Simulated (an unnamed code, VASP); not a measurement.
# GaN in two plane-wave programs, part 2 of 2

One calculation is typed for both programs; each brings its own data sets. How far apart do they land? The cell is taken from a series of runs on this material, whose earlier steps may have relaxed, scaled, displaced or heated it; both programs get it as it stands.

VASP 6.6.1 and the unnamed code.

So far: Set-up; VASP: zone-centre phonons, PBE.

### 3. The unnamed code: zone-centre phonons, PBE

Level of this step: the unnamed code beside VASP: Kohn-Sham DFT, plane waves, PBE (unnamed code).

The unnamed code runs on its PAW soft_1 files.

The same cell, functional and mesh now go to the unnamed code, which takes its cutoff from its data sets.

input.yaml reads:

```yaml
crystal:
  lattice:
    - [-0.0424143116, 2.2258518642, 2.3232754798]
    - [2.2258518642, -0.0424143116, 2.3232754798]
    - [2.1834375526, 2.1834375526, 0.0]
  atoms:
    - { symbol: "N", position: [0.2527703376, 0.2527703376, 0.2472296624] }
    - { symbol: Ga, position: [-0.0027703376, -0.0027703376, 0.0027703376] }
kpoints:
  mp_grid: { grid: [16, 16, 16] }
hamiltonian:
  xc: pbe
  pseudopotentials: { kind: paw, paw: { folder: soft_1 } }
scf:
  occupations: { method: fixed }
output:
  eigenvalues: true
phonons:
  method: dfpt
```

On the command line:

```sh
dft run input.yaml --threads 4 --pin off --max-ram 10240MiB --backend cpu --events-out ev --progress --plain --runs-dir out
```

Numbers of over 12 decimals in the logs are rounded to 6 here.

What it wrote:

```text
zone centre: on kpoints.mp_grid the ground state, and the responses unless they are solved on pairs of k-points, stand on 1098 of the mesh's 4096 k-points, reduced under 2 symmetry operations, with k and −k counted as one. Each operation leaves every solved displacement unchanged or reverses it
Engine: dft, x86_64-unknown-linux-gnu
Pseudopotentials: kind: paw
Pseudopotential: N, paw, valence charge 5, recommended cutoff 420 eV (normal), soft_1/N.paw
Pseudopotential: Ga, paw, valence charge 13, recommended cutoff 420 eV (normal), soft_1/Ga.paw
Functional definition: PBE
  parameter kappa = 0.804
  parameter beta = 0.066725
  exchange = pbe_x(kappa = kappa, mu = beta*pi^2/3)
  correlation = pbe_c(beta = beta)
Crystal: 2 atoms, lattice volume = 23.013 Å³
Basis set: ecut = 420 eV, 459 PW (Γ), exchange–correlation on 48×48×48 points (8 copies of the dense FFT grid, shifted against one another)
Bands: 13, of which v1, the nominal top of the filled ones, is band 9 counted from 1 (8 counted from 0)
Symmetry: 4 space group operations
k-points: 1098 of 4096 (irreducible under 2 space group operations, time reversal used)
Non-local potential: N, projectors of the file, l = 0: 2, l = 1: 2, l = 2: 1
Non-local potential: Ga, projectors of the file, l = 0: 2, l = 1: 2, l = 2: 3, l = 3: 1
PAW form: soft (Blöchl's): semilocal exchange-correlation on the pseudo side does not see the compensation charge
PAW one-centre angular grid: N, 110 points (default); XC on 64 Gauss nodes
PAW one-centre angular grid: Ga, 590 points (default); XC on 64 Gauss nodes
Initial density: superposition of atomic densities (chi_scale 0.1, normalization cell, long waves kept (reshape's long-wave potential 0.00 eV rms))
Initial wavefunctions: pseudopotential atomic-orbital guess
Functional: x = pbe(κ = 0.804, μ = 0.219515), c = pbe(β = 0.066725)
SCF iter   1: F=—  HF=-4168.549618 eV  |F-HF|=—  |Δ(HF+E_count)|=         —  Δρ=1.11e-1  dr2=2.49e0  ethr=3.10e-3  ⟨swp⟩=4.0  Hψ=63231  notcnv=0  defer=1678
preconditioner: auto → none  [insulator: Δε(μ)=2.317 eV  Ē_g=19.055 eV  n_scr=8 (ndim 8)  ℏωp=32.8 eV  f_vac=0.000  ε∞_Penn≈4.0]
SCF iter   2: F=—  HF=-4168.009257 eV  |F-HF|=—  |Δ(HF+E_count)|=   5.40e-1  Δρ=6.14e-2  dr2=5.38e-1  ethr=3.10e-3  ⟨swp⟩=2.2  Hψ=36365  notcnv=0  defer=314
SCF iter   3: F=—  HF=-4167.884532 eV  |F-HF|=—  |Δ(HF+E_count)|=   1.25e-1  Δρ=2.03e-2  dr2=4.66e-2  ethr=2.99e-3  ⟨swp⟩=2.0  Hψ=19988  notcnv=0  defer=2193
SCF iter   4: F=—  HF=-4167.882017 eV  |F-HF|=—  |Δ(HF+E_count)|=   2.52e-3  Δρ=8.02e-3  dr2=6.61e-3  ethr=2.59e-4  ⟨swp⟩=2.0  Hψ=28658  notcnv=0  defer=2195
SCF iter   5: F=—  HF=-4167.879123 eV  |F-HF|=—  |Δ(HF+E_count)|=   2.89e-3  Δρ=8.15e-4  dr2=6.79e-5  ethr=3.67e-5  ⟨swp⟩=2.0  Hψ=25891  notcnv=0  defer=2196
SCF iter   6: F=—  HF=-4167.879156 eV  |F-HF|=—  |Δ(HF+E_count)|=   3.38e-5  Δρ=2.32e-4  dr2=6.56e-6  ethr=3.77e-7  ⟨swp⟩=2.0  Hψ=26049  notcnv=0  defer=2193
SCF iter   7: F=—  HF=-4167.879156 eV  |F-HF|=—  |Δ(HF+E_count)|=   2.99e-7  Δρ=2.31e-5  dr2=5.94e-8  ethr=3.65e-8  ⟨swp⟩=3.0  Hψ=24199  notcnv=0
SCF iter   8: F=—  HF=-4167.879156 eV  |F-HF|=—  |Δ(HF+E_count)|=   1.53e-7  Δρ=1.80e-6  dr2=5.69e-10  ethr=3.30e-10  ⟨swp⟩=3.0  Hψ=24156  notcnv=0
SCF iter   9: F=-4167.879156 eV  HF=-4167.879156 eV  |F-HF|=5.46e-12  |Δ(HF+E_count)|=  1.90e-10  Δρ=2.15e-7  dr2=1.08e-11  ethr=1.00e-12  ⟨swp⟩=6.3  Hψ=69017  notcnv=0
SCF 1 converged in 9 iterations: F = -4167.879156 eV  dr2 = 1.08e-11
  greatest PAW one-centre occupation: 0.995 electrons in one spin orbital (limit 2), on the Ga atom at site 1 (counted from 0), in its partial waves of l = 2
DFPT response loops at Γ: preconditioner auto → none (the input reference at scf.mixing.eps_inf says where Resta's filter doesn't serve); β = 0.50; Broyden in place of MSR1
SCF converged after 9 iterations
Free energy (F): -4167.879156 eV
Harris-Foulkes:  -4167.879156 eV  (|F-HF|=5.46e-12)
Internal energy: -4167.879156 eV  (E = F + TS)
E sigma→0 (E₀):  -4167.879156 eV
Fermi energy:    9.768889 eV
--- Per-component energies (eV) ---
  E_band       = -7.146430
  E_kinetic    = 240.571019
  E_local      = -1417.994926  (includes V_loc(G=0)·N_el)
  E_nonlocal   = -54.762146
  E_hartree    = 895.890978
  E_xc         = -122.259947
  E_vxc        = -130.859199  (∫ρ·V_xc dr)
  E_paw        = -2124.464448  (= ΣΔE_a)
  E_vpaw       = -435.883861  (= ΣTr[D̂ρ^β])
  E_aug_tail   = 0.000726  (compensation charges beyond the density's cutoff)
  E_ewald      = -1584.860411
  E_smearing   = -0.000000  (= −TS)
  E_closure    = -0.000000  (closes the sum)
  Σ components = -4167.879156   (vs F -4167.879156, Δ=0.00e0)
--- Band table (eV; the first three rows and the last of 1098) ---
  k-point 0: bands = [... 5 lower, -3.6198, 9.4054, 9.4966, 9.7689, 11.2043, 19.3744, 19.9621, 20.2740]
  k-point 1: bands = [... 5 lower, -3.6213, 9.0685, 9.4564, 9.5333, 11.6347, 19.4620, 19.8560, 20.1695]
  k-point 2: bands = [... 5 lower, -3.6211, 8.1214, 9.3456, 9.3561, 12.3413, 19.3283, 19.6908, 20.2261]
  k-point 1097: bands = [... 5 lower, -2.0735, 3.1486, 6.8334, 7.3788, 13.0326, 16.7168, 20.8412, 23.4289]
--- Phonons (Γ-DFPT): 4 representative perturbations + reference, on 1098 of 4096 k-points (Σ response iterations 12) ---
  k mesh reduced under 2 symmetry operations, with k and −k counted as one. Each operation leaves every solved displacement unchanged or reverses it
  ASR residual: 1.224e-4 → 0.000e0 eV/Å²; symmetrization residual: 1.454e-6 eV/Å²
  ASR residual per site (eV/Å²): 1.22e-4 2.02e-5
  Γ frequencies (cm⁻¹): 0.00 0.00 0.00 517.91 534.74 540.87
  non-analytic LO–TO correction: not included (Born effective charges unavailable; polar crystals: no LO–TO splitting at Γ)
```

It took 26 s on 4 threads of Intel Xeon Platinum 8375C at 2.90GHz (Ice Lake), shared host; peak memory 1.3 GiB.

Reading the cycles: dr2 is the Hartree energy of the density residual (eV), the measure of convergence; HF is the Harris–Foulkes estimate of the energy, which meets the free energy F at convergence.

### 4. Side by side

Known differences besides the potentials themselves: fixed occupations in the unnamed code, narrow Gaussian smearing in VASP; the cutoff is 420 eV in the unnamed code and 600 eV in VASP. Total energies have different zeros and are not compared.

The two programs side by side:

| quantity | unnamed code | VASP | difference |
| --- | --- | --- | --- |
| optical mode 1 (cm⁻¹) | 517.9 | 514.9 | +0.58 % |
| optical mode 2 (cm⁻¹) | 534.7 | 531.4 | +0.62 % |
| optical mode 3 (cm⁻¹) | 540.9 | 537.5 | +0.63 % |

Modes are paired by rising frequency, not by their patterns, so a pair may set unlike modes beside each other; they are those without the splitting of longitudinal modes.

### 5. What came out

| Property | Result |
| --- | --- |
| r.m.s. difference of the optical zone-centre modes, each program's sorted by frequency (zone-centre phonons, PBE) | 3.2 cm⁻¹ |
| difference in optical mode 3 (zone-centre phonons, PBE) | +0.6 % |

**Reading.** The r.m.s. difference of the optical zone-centre modes, each program's sorted by frequency is 3.2 cm⁻¹ (zone-centre phonons, PBE). Among the rows given in per cent, the largest difference of the zone-centre phonons, PBE pair is in optical mode 3, +0.6 %. Such differences can come from data sets, numerical settings and the points named under the comparisons, not from the functional's error against experiment.

[Lines on the potential files, build, host, timing and source positions are cut from VASP's logs without a mark.]

[Logs are printed without paths, hosts, clocks, repeated set-up lines and the standing remarks that a program may print on its own settings, such as how far it seeks lower states.]

[Hosts, paths, dates, database ids (printed as entryN), source tags and the programs' standing remarks are cut or masked in the printed files.]

[VASP runs that did not converge can be left out without a line of their own.]
